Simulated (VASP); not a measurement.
# NiO2: X-ray absorption with a core hole, part 2 of 4

Aim: an X-ray absorption edge of NiO2 by the supercell core-hole method. The cell has space group P-3m1, a computed entry that need not be the common form of this compound. The start is a computed cell from the Materials Project.

VASP 6.6.1, plane waves and PAW; the level of theory is named at each step.

Still holding for the runs below: The magnetic state follows from one typed start and may not be the lowest.

So far: The starting structure; Supercell without a hole.

## 3. K edge, Wyckoff site O d, full hole

This step: supercell core-hole method, LDA, full hole, spin-polarised from an antiferromagnetic start, DFT+U (Ni d 5 eV); plane waves and PAW (O, Ni, O) (VASP 6.6.1).

One core electron is taken from the first atom, which POSCAR lists as a species of its own, and NELECT stays that of the neutral valence shell, so the cell is charged against a background. NBANDS covers the range above the edge. The first density still holds the charge taken from the core, which is what the BRMIX lines of the log report.

INCAR

```
SYSTEM = NiO2
PREC = Accurate
ENCUT = 400
EDIFF = 1E-06
NELM = 100
ISMEAR = 0
SIGMA = 0.05
LREAL = .FALSE.
ALGO = Normal
GGA = CA
NBANDS = 120
ISPIN = 2
MAGMOM = 0 2 2 -2 -2 0 0 0 0 0 0 0
LDAU = .TRUE.
LDAUTYPE = 2
LDAUL = -1 2 -1
LDAUU = 0 5 0
LDAUJ = 0 0 0
LDAUPRINT = 1
LASPH = .TRUE.
LMAXMIX = 4
LWAVE = .FALSE.
LCHARG = .FALSE.
KPAR = 4
ICORELEVEL = 2
CLNT = 1
CLN = 1
CLL = 0
CLZ = 1
CH_LSPEC = .TRUE.
CH_NEDOS = 1500
CH_SIGMA = 0.5
NELECT = 88
```

POSCAR

```
NiO2
1.0
   -1.3993909325      2.4238161948      4.6182730000
    1.3993909325     -2.4238161948      4.6182730000
    5.5975637300      0.0000000000      0.0000000000
O Ni O
1 4 7
Direct
    0.9803138333      0.3136471667      0.6666666666
    0.7500000000      0.7500000000      0.5000000000
    0.2500000000      0.2500000000      0.0000000000
    0.2500000000      0.2500000000      0.5000000000
    0.7500000000      0.7500000000      0.0000000000
    0.4803138334      0.8136471666      0.1666666667
    0.4803138334      0.8136471667      0.6666666666
    0.9803138334      0.3136471667      0.1666666666
    0.5196861666      0.1863528334      0.3333333333
    0.0196861666      0.6863528334      0.8333333334
    0.0196861666      0.6863528334      0.3333333333
    0.5196861666      0.1863528333      0.8333333333
```

KPOINTS

```
Automatic mesh
0
Gamma
4 4 3
0 0 0
```

Potentials, in the order of the species: O, Ni and O (PBE family, release 64).

On the command line:

```console
mpirun -np 8 vasp_std
```

What it wrote:

```text
[banner, memory and clock lines left out]
running    8 mpi-ranks, on    1 nodes
 distrk:  each k-point on    2 cores,    4 groups
 distr:  one band on    1 cores,    2 groups

 POSCAR found type information on POSCAR O NiO
 POSCAR found :  3 types and      12 ions
|                                                                             |
|           W    W    AA    RRRRR   N    N  II  N    N   GGGG   !!!           |
|           W    W   A  A   R    R  NN   N  II  NN   N  G    G  !!!           |
|           W    W  A    A  R    R  N N  N  II  N N  N  G       !!!           |
|           W WW W  AAAAAA  RRRRR   N  N N  II  N  N N  G  GGG   !            |
|           WW  WW  A    A  R   R   N   NN  II  N   NN  G    G                |
|           W    W  A    A  R    R  N    N  II  N    N   GGGG   !!!           |
|                                                                             |
|     For optimal performance we recommend to set                             |
|       NCORE = 2 up to number-of-cores-per-socket                            |
|     NCORE specifies how many cores store one orbital (NPAR=cpu/NCORE).      |
|     This setting can greatly improve the performance of VASP for DFT.       |
|     The default, NCORE=1 might be grossly inefficient on modern             |
|     multi-core architectures or massively parallel machines. Do your        |
|     Unfortunately you need to use the default for GW and RPA                |
|     calculations (for HF NCORE is supported but not extensively tested      |
|     yet).                                                                   |
|                                                                             |

 [... a notice as in an earlier step ...]

 LDA part: xc-table for (Slater(with rela. corr.)+CA(PZ))
 , standard interpolation
 [... a notice as in an earlier step ...]

 POSCAR, INCAR and KPOINTS ok, starting setup
 FFT: planning ... GRIDC
 FFT: planning ... GRID_SOFT
 FFT: planning ... GRID
 WAVECAR not read
 entering main loop
       N       E                     dE             d eps       ncg     rms          rms(c)
DAV:   1     0.687300791646E+03    0.68730E+03   -0.26292E+04 12624   0.746E+02
DAV:   2    -0.120390933075E+03   -0.80769E+03   -0.68740E+03 12528   0.238E+02
DAV:   3    -0.243864851226E+03   -0.12347E+03   -0.11440E+03 13968   0.991E+01
DAV:   4    -0.248340647955E+03   -0.44758E+01   -0.44393E+01 14376   0.197E+01
DAV:   5    -0.248382376876E+03   -0.41729E-01   -0.41714E-01 17040   0.179E+00BRMIX: very serious problems
 the old and the new charge density differ
 old charge density:    89.00000 new   88.00001
BRMIX: very serious problems
 the old and the new charge density differ
 old charge density:    89.00000 new   88.00001
BRMIX: very serious problems
 the old and the new charge density differ
 old charge density:    89.00000 new   88.00001
BRMIX: very serious problems
 the old and the new charge density differ
 old charge density:    89.00000 new   88.00001
    0.764E+01
DAV:   6    -0.254560804730E+03   -0.61784E+01   -0.83835E+01 17152   0.137E+02    0.124E+02
DAV:   7    -0.211267679028E+03    0.43293E+02   -0.39400E+01 14920   0.819E+01    0.336E+01
DAV:   8    -0.213057354043E+03   -0.17897E+01   -0.17712E+01 15320   0.340E+01    0.196E+01
DAV:   9    -0.212719502272E+03    0.33785E+00   -0.11181E+01 14496   0.281E+01    0.137E+01
DAV:  10    -0.212938483333E+03   -0.21898E+00   -0.27113E+00 14544   0.191E+01    0.840E+00
DAV:  11    -0.213489764137E+03   -0.55128E+00   -0.11040E+00 14104   0.712E+00    0.628E+00
DAV:  12    -0.213834198133E+03   -0.34443E+00   -0.46239E-01 14904   0.637E+00    0.362E+00
DAV:  13    -0.213995303601E+03   -0.16111E+00   -0.39564E-01 15464   0.464E+00    0.206E+00
DAV:  14    -0.214001757573E+03   -0.64540E-02   -0.21411E-01 15920   0.308E+00    0.875E-01
DAV:  15    -0.214013906075E+03   -0.12149E-01   -0.88472E-02 14440   0.179E+00    0.571E-01
DAV:  16    -0.214015241222E+03   -0.13351E-02   -0.13364E-02 14512   0.110E+00    0.472E-01
DAV:  17    -0.214016171462E+03   -0.93024E-03   -0.47263E-03 14352   0.634E-01    0.283E-01
DAV:  18    -0.214016819349E+03   -0.64789E-03   -0.20025E-03 15304   0.243E-01    0.156E-01
DAV:  19    -0.214017194297E+03   -0.37495E-03   -0.92476E-04 15312   0.200E-01    0.109E-01
DAV:  20    -0.214017340543E+03   -0.14625E-03   -0.56967E-04 15880   0.123E-01    0.575E-02
DAV:  21    -0.214017465127E+03   -0.12458E-03   -0.32538E-04 16184   0.880E-02    0.440E-02
DAV:  22    -0.214017546717E+03   -0.81590E-04   -0.24221E-04 16656   0.829E-02    0.285E-02
DAV:  23    -0.214017583609E+03   -0.36892E-04   -0.14160E-04 16432   0.656E-02    0.217E-02
DAV:  24    -0.214017600679E+03   -0.17070E-04   -0.84995E-05 15776   0.524E-02    0.131E-02
DAV:  25    -0.214017609736E+03   -0.90571E-05   -0.47258E-05 16048   0.294E-02    0.861E-03
DAV:  26    -0.214017613704E+03   -0.39679E-05   -0.21514E-05 15552   0.196E-02    0.608E-03
DAV:  27    -0.214017615256E+03   -0.15517E-05   -0.98067E-06 14672   0.129E-02    0.414E-03
DAV:  28    -0.214017615760E+03   -0.50407E-06   -0.32454E-06 11696   0.624E-03
   1 F= -.21401762E+03 E0= -.21401762E+03  d E =-.887547E-16  mag=    -0.0000
 Starting Core_Hole_Spec
 Ending Core_Hole_Spec
```

The job ended after 1.7 min (8 MPI ranks of AMD EPYC 9R45, shared host; peak memory 2.3 GiB; 14 min of CPU time).

From OUTCAR (step 3):

```text
NELECT = 88

 ion  position               nearest neighbor table
   1  0.980  0.314  0.667-   4 1.88   2 1.88   3 1.88
   2  0.750  0.750  0.500-   7 1.88   6 1.88  11 1.88   1 1.88  10 1.88   9 1.88   5 2.80   5 2.80
                             3 2.80   4 2.80   4 2.80   3 2.80
   3  0.250  0.250  0.000-   8 1.88  12 1.88   9 1.88   1 1.88  10 1.88   6 1.88   4 2.80   4 2.80
                             2 2.80   5 2.80   5 2.80   2 2.80
   4  0.250  0.250  0.500-  12 1.88   7 1.88   1 1.88   9 1.88   8 1.88  11 1.88   3 2.80   3 2.80
                             2 2.80   5 2.80   2 2.80   5 2.80
   5  0.750  0.750  0.000-  10 1.88   8 1.88  12 1.88  11 1.88   6 1.88   7 1.88   2 2.80   2 2.80
                             3 2.80   4 2.80   3 2.80   4 2.80
   6  0.480  0.814  0.167-   2 1.88   5 1.88   3 1.88
   7  0.480  0.814  0.667-   2 1.88   4 1.88   5 1.88
   8  0.980  0.314  0.167-   3 1.88   5 1.88   4 1.88
   9  0.520  0.186  0.333-   3 1.88   4 1.88   2 1.88
  10  0.020  0.686  0.833-   5 1.88   2 1.88   3 1.88
  11  0.020  0.686  0.333-   5 1.88   2 1.88   4 1.88
  12  0.520  0.186  0.833-   4 1.88   3 1.88   5 1.88

The static configuration has the point symmetry C_1h.

 Found     26 irreducible k-points:

   k-points           NKPTS =     26   k-points in BZ     NKDIM =     26   number of bands    NBANDS=    120

atom =   2  type =  2  l = 2

 onsite density matrix

spin component  1

  0.8484 -0.0001 -0.0001 -0.1721  0.0000
 -0.0001  0.7237  0.0132 -0.0005 -0.2013
 -0.0001  0.0132  0.9857 -0.0002  0.0091
 -0.1721 -0.0005 -0.0002  0.7772 -0.0002
  0.0000 -0.2013  0.0091 -0.0002  0.8386

spin component  2

  0.8484 -0.0001 -0.0001 -0.1721  0.0000
 -0.0001  0.7237  0.0132 -0.0004 -0.2013
 -0.0001  0.0132  0.9857 -0.0002  0.0091
 -0.1721 -0.0004 -0.0002  0.7772 -0.0002
  0.0000 -0.2013  0.0091 -0.0002  0.8386

 occupancies and eigenvectors

  o =  0.5712  v =  0.0000  0.0000  0.0000  0.0000  0.0000 -0.0032 -0.7977  0.0386 -0.0049 -0.6018      0.0000  0.0000  0.0000  0.0000  0.0000  0.0000  0.0000  0.0000  0.0000  0.0000
  o =  0.5712  v = -0.0036 -0.7977  0.0385 -0.0055 -0.6018  0.0000  0.0000  0.0000  0.0000  0.0000      0.0000  0.0000  0.0000  0.0000  0.0000  0.0000  0.0000  0.0000  0.0000  0.0000
  o =  0.6371  v =  0.0000  0.0000  0.0000  0.0000  0.0000  0.6314 -0.0045  0.0009  0.7754 -0.0038      0.0000  0.0000  0.0000  0.0000  0.0000  0.0000  0.0000  0.0000  0.0000  0.0000
  o =  0.6371  v =  0.6314 -0.0050  0.0009  0.7754 -0.0042  0.0000  0.0000  0.0000  0.0000  0.0000      0.0000  0.0000  0.0000  0.0000  0.0000  0.0000  0.0000  0.0000  0.0000  0.0000
  o =  0.9862  v = -0.0106 -0.0665  0.9862  0.0078  0.1513  0.0000  0.0000  0.0000  0.0000  0.0000      0.0000  0.0000  0.0000  0.0000  0.0000  0.0000  0.0000  0.0000  0.0000  0.0000
  o =  0.9862  v =  0.0000  0.0000  0.0000  0.0000  0.0000 -0.0116 -0.0670  0.9860  0.0087  0.1520      0.0000  0.0000  0.0000  0.0000  0.0000  0.0000  0.0000  0.0000  0.0000  0.0000
  o =  0.9886  v =  0.7753  0.0025  0.0137 -0.6314 -0.0014  0.0000  0.0000  0.0000  0.0000  0.0000      0.0000  0.0000  0.0000  0.0000  0.0000  0.0000  0.0000  0.0000  0.0000  0.0000
  o =  0.9886  v =  0.0000  0.0000  0.0000  0.0000  0.0000  0.7753  0.0029  0.0152 -0.6314 -0.0019      0.0000  0.0000  0.0000  0.0000  0.0000  0.0000  0.0000  0.0000  0.0000  0.0000
  o =  0.9906  v =  0.0040 -0.5994 -0.1607 -0.0027  0.7841  0.0000  0.0000  0.0000  0.0000  0.0000      0.0000  0.0000  0.0000  0.0000  0.0000  0.0000  0.0000  0.0000  0.0000  0.0000
  o =  0.9906  v =  0.0000  0.0000  0.0000  0.0000  0.0000  0.0047 -0.5993 -0.1615 -0.0032  0.7840      0.0000  0.0000  0.0000  0.0000  0.0000  0.0000  0.0000  0.0000  0.0000  0.0000

atom =   3  type =  2  l = 2

 onsite density matrix

spin component  1

  0.8412 -0.0126 -0.0076 -0.1943 -0.0043
 -0.0126  0.7629 -0.0064 -0.0232 -0.1799
 -0.0076 -0.0064  0.9860 -0.0111 -0.0044
 -0.1943 -0.0232 -0.0111  0.7363 -0.0127
 -0.0043 -0.1799 -0.0044 -0.0127  0.8460

spin component  2

  0.8412 -0.0126 -0.0076 -0.1944 -0.0043
 -0.0126  0.7629 -0.0064 -0.0232 -0.1799
 -0.0076 -0.0064  0.9860 -0.0111 -0.0044
 -0.1944 -0.0232 -0.0111  0.7362 -0.0127
 -0.0043 -0.1799 -0.0044 -0.0127  0.8460

 occupancies and eigenvectors

  o =  0.5703  v =  0.0000  0.0000  0.0000  0.0000  0.0000  0.5201  0.4000  0.0374  0.6908  0.3014      0.0000  0.0000  0.0000  0.0000  0.0000  0.0000  0.0000  0.0000  0.0000  0.0000
  o =  0.5703  v =  0.5199  0.4005  0.0374  0.6905  0.3018  0.0000  0.0000  0.0000  0.0000  0.0000      0.0000  0.0000  0.0000  0.0000  0.0000  0.0000  0.0000  0.0000  0.0000  0.0000
  o =  0.6360  v =  0.0000  0.0000  0.0000  0.0000  0.0000 -0.3161  0.6716 -0.0002 -0.3890  0.5457      0.0000  0.0000  0.0000  0.0000  0.0000  0.0000  0.0000  0.0000  0.0000  0.0000
  o =  0.6361  v = -0.3164  0.6713 -0.0003 -0.3895  0.5455  0.0000  0.0000  0.0000  0.0000  0.0000      0.0000  0.0000  0.0000  0.0000  0.0000  0.0000  0.0000  0.0000  0.0000  0.0000
  o =  0.9864  v =  0.1311 -0.0390 -0.9855 -0.0585  0.0819  0.0000  0.0000  0.0000  0.0000  0.0000      0.0000  0.0000  0.0000  0.0000  0.0000  0.0000  0.0000  0.0000  0.0000  0.0000
  o =  0.9865  v =  0.0000  0.0000  0.0000  0.0000  0.0000  0.1322 -0.0387 -0.9853 -0.0593  0.0815      0.0000  0.0000  0.0000  0.0000  0.0000  0.0000  0.0000  0.0000  0.0000  0.0000
[...]
0.0001  0.0002  0.9771  0.0002  0.0001
 -0.1802  0.0003  0.0002  0.7563  0.0001
 -0.0000 -0.1805  0.0001  0.0001  0.8439

spin component  2

  0.8441  0.0001  0.0001 -0.1802 -0.0000
  0.0001  0.7557  0.0002  0.0003 -0.1805
  0.0001  0.0002  0.9771  0.0002  0.0001
 -0.1802  0.0003  0.0002  0.7562  0.0001
 -0.0000 -0.1805  0.0001  0.0001  0.8439

 occupancies and eigenvectors

  o =  0.6139  v =  0.0000  0.0000  0.0000  0.0000  0.0000  0.2146 -0.7375  0.0003  0.2737 -0.5789      0.0000  0.0000  0.0000  0.0000  0.0000  0.0000  0.0000  0.0000  0.0000  0.0000
  o =  0.6140  v = -0.2325  0.7286 -0.0003 -0.2965  0.5719  0.0000  0.0000  0.0000  0.0000  0.0000      0.0000  0.0000  0.0000  0.0000  0.0000  0.0000  0.0000  0.0000  0.0000  0.0000
  o =  0.6148  v =  0.0000  0.0000  0.0000  0.0000  0.0000 -0.5793 -0.2734  0.0007 -0.7372 -0.2150      0.0000  0.0000  0.0000  0.0000  0.0000  0.0000  0.0000  0.0000  0.0000  0.0000
  o =  0.6148  v =  0.5723  0.2962 -0.0007  0.7283  0.2330  0.0000  0.0000  0.0000  0.0000  0.0000      0.0000  0.0000  0.0000  0.0000  0.0000  0.0000  0.0000  0.0000  0.0000  0.0000
  o =  0.9771  v = -0.0016 -0.0000 -1.0000  0.0005 -0.0009  0.0000  0.0000  0.0000  0.0000  0.0000      0.0000  0.0000  0.0000  0.0000  0.0000  0.0000  0.0000  0.0000  0.0000  0.0000
  o =  0.9771  v =  0.0000  0.0000  0.0000  0.0000  0.0000  0.0025  0.0005  1.0000 -0.0013  0.0003      0.0000  0.0000  0.0000  0.0000  0.0000  0.0000  0.0000  0.0000  0.0000  0.0000
  o =  0.9856  v =  0.6105 -0.3893 -0.0017 -0.4799  0.4954  0.0000  0.0000  0.0000  0.0000  0.0000      0.0000  0.0000  0.0000  0.0000  0.0000  0.0000  0.0000  0.0000  0.0000  0.0000
  o =  0.9856  v =  0.0000  0.0000  0.0000  0.0000  0.0000 -0.5759  0.4205  0.0020  0.4527 -0.5352      0.0000  0.0000  0.0000  0.0000  0.0000  0.0000  0.0000  0.0000  0.0000  0.0000
  o =  0.9857  v =  0.4957  0.4794 -0.0005 -0.3890 -0.6109  0.0000  0.0000  0.0000  0.0000  0.0000      0.0000  0.0000  0.0000  0.0000  0.0000  0.0000  0.0000  0.0000  0.0000  0.0000
  o =  0.9857  v =  0.0000  0.0000  0.0000  0.0000  0.0000  0.5354  0.4522 -0.0019 -0.4203 -0.5763      0.0000  0.0000  0.0000  0.0000  0.0000  0.0000  0.0000  0.0000  0.0000  0.0000

 the core state eigenenergies are
   1-  1s   -569.1526
   2-  1s  -8203.7863  2s   -973.8149  2p   -836.6935  3s   -101.8521  3p    -62.1740

   3-  1s  -8203.8218  2s   -973.8494  2p   -836.7282  3s   -101.8791  3p    -62.2003

   4-  1s  -8203.7860  2s   -973.8146  2p   -836.6932  3s   -101.8520  3p    -62.1740

   5-  1s  -8203.4366  2s   -973.4931  2p   -836.3700  3s   -101.4715  3p    -61.7909

   6-  1s   -504.4476
   7-  1s   -504.4334
   8-  1s   -504.4484
   9-  1s   -505.6489
  10-  1s   -504.3652
  11-  1s   -504.3571
  12-  1s   -504.3662

 E-fermi :   1.8240

 spin component 1
 k-point     1 :       0.0000    0.0000    0.0000
  band No.  band energies     occupation
    ...
     40       0.4175      1.00000
     41       0.4627      1.00000
     42       0.8423      1.00000
     43       0.9030      1.00000
     44       1.2628      1.00000
     45       2.7079      0.00000
     46       3.1390      0.00000
     47       3.1399      0.00000
     48       3.5062      0.00000
     49       3.5365      0.00000
    ...

 k-point     2 :       0.2500    0.0000    0.0000
  band No.  band energies     occupation
    ...
     40       0.4518      1.00000
     41       0.6373      1.00000
     42       0.7810      1.00000
     43       0.8449      1.00000
     44       1.3587      1.00000
     45       2.6707      0.00000
     46       2.9259      0.00000
     47       3.0693      0.00000
     48       3.3657      0.00000
     49       3.4943      0.00000
    ...

 k-point     3 :       0.5000    0.0000    0.0000
  band No.  band energies     occupation
    ...
     40       0.6479      1.00000
     41       0.7502      1.00000
     42       0.8876      1.00000
     43       1.0097      1.00000
     44       1.1427      1.00000
     45       2.5894      0.00000
     46       2.6684      0.00000
     47       2.9602      0.00000
     48       3.2076      0.00000
     49       3.3551      0.00000
    ...

 k-point     4 :       0.0000    0.2500    0.0000
  band No.  band energies     occupation
    ...
     40       0.5989      1.00000
     41       0.7302      1.00000
     42       0.8418      1.00000
     43       0.8810      1.00000
     44       1.3998      1.00000
     45       2.5675      0.00000
     46       2.9121      0.00000
     47       3.0537      0.00000
     48       3.2385      0.00000
     49       3.4891      0.00000
    ...

  Total      -32.1289445    -32.1740823    -29.5464729     -0.0204393      0.0059858      0.0062239
  in kB     -410.7699957   -411.3470843   -377.7529807     -0.2613180      0.0765291      0.0795731
  external PRESSURE =    -399.9566869 kB  Pullay stress =       0.0000000 kB

 POSITION                                       TOTAL-FORCE (eV/Angst)
 -----------------------------------------------------------------------------------
      2.79878      1.61588      5.97587         0.000785      0.002228     -0.045696
      2.79878      0.00000      6.92741        -0.004255     -1.334014      0.464025
      0.00000      0.00000      2.30914         1.156472      0.666781      0.461759
      2.79878      0.00000      2.30914        -1.158393      0.662662      0.463493
      0.00000      0.00000      6.92741         0.002951      0.001095      0.081515
      1.39939     -0.80794      5.97587         0.084907     -0.041490      1.201482
      4.19817     -0.80794      5.97587        -0.087423     -0.047843      1.204577
     -0.00000      1.61588      5.97587         0.004989      0.096817      1.201284
      1.39939      0.80794      3.26068        -0.007020     -0.004409     -1.792821
      5.59756     -1.61588      3.26068         0.036612     -0.015761     -1.080048
      2.79878     -1.61588      3.26068        -0.035464     -0.022829     -1.079814
      4.19817      0.80794      3.26068         0.005838      0.036763     -1.079758
 -----------------------------------------------------------------------------------
    total drift:                               -0.000068      0.000147     -0.000007

  FREE ENERGIE OF THE ION-ELECTRON SYSTEM (eV)
  ---------------------------------------------------
  free  energy   TOTEN  =      -214.0176157596 eV

  energy  without entropy=     -214.0176157596  energy(sigma->0) =     -214.01761576

[... 6 parts as in an earlier step ...]

[... 8 further parts left out ...]
```

This step gave:

```yaml
free_energy_toten: -214.0176 eV
fermi_energy: 1.824 eV
```

The imaginary dielectric function times 10^5 has structure finer than the step of the table below, so its rows give means over 1 eV, whole bins alone (the curve runs from 512 to 557 eV). Peaks (eV: height): xx 517.6: 76.7, 531.6: 51.3, 553.3: 24.4; yy 517.7: 76.7, 531.6: 51.3, 537.5: 15.2, 554.3: 20.7; zz 517.3: 55.1, 531.3: 52.5, 534.7: 24.5, 543.5: 18.8.

Smoothed further by a Gaussian, to a width of roughly 1 to 1.2 eV in all; heights scale with one over the cell volume; the energy axis is the program's own, and the fall at its high end is where NBANDS ends. Table of imaginary dielectric function times 10^5 by photon energy; means over each step:

```csv
photon energy (eV),xx,yy,zz
514,5.9e-4,7.0e-4,0.00405
515,0.0791,0.0887,0.493
516,2.73,2.70,6.41
517,42.4,41.4,41.0
518,56.9,57.5,28.5
519,7.26,7.29,1.82
520,0.0871,0.0803,0.0219
521,8.8e-5,0,0
522,0,0,0
523,1.4e-4,5.4e-4,0.00105
524,0.0597,0.0999,0.0937
525,1.23,1.07,0.815
526,3.71,4.09,3.31
527,10.5,9.75,8.57
528,21.0,21.9,17.0
529,36.1,35.2,22.8
530,38.7,38.9,24.5
531,44.9,44.4,45.2
532,46.7,47.5,34.0
533,22.4,22.5,18.8
534,12.5,12.0,21.8
535,10.4,10.8,22.0
536,6.92,6.66,12.4
537,12.1,12.2,8.64
538,10.6,10.9,5.14
539,6.00,5.68,3.45
540,9.05,8.62,5.69
541,7.68,8.09,6.37
542,6.32,5.96,11.9
543,5.15,5.72,17.2
544,4.98,5.52,16.3
545,5.84,5.06,12.8
546,6.44,5.97,10.5
547,5.57,5.77,7.29
548,5.29,5.38,8.58
549,6.42,6.56,12.1
550,9.81,9.48,11.3
551,11.4,11.7,9.30
552,14.6,17.0,7.83
553,22.8,20.1,9.31
554,22.9,20.3,9.77
555,12.9,13.5,6.06
556,1.57,1.70,0.922
```

The smoothed xx curve reaches a tenth of its top at about 516 eV.

(Continued in part 3 of 4.)

[Lines on the potential files, build, host, timing and source positions are cut from VASP's logs without a mark.]

[Logs are printed without paths, hosts, clocks, repeated set-up lines and the standing remarks that a program may print on its own settings, such as how far it seeks lower states.]

[Hosts, paths, dates, database ids (printed as entryN), source tags and the programs' standing remarks are cut or masked in the printed files.]
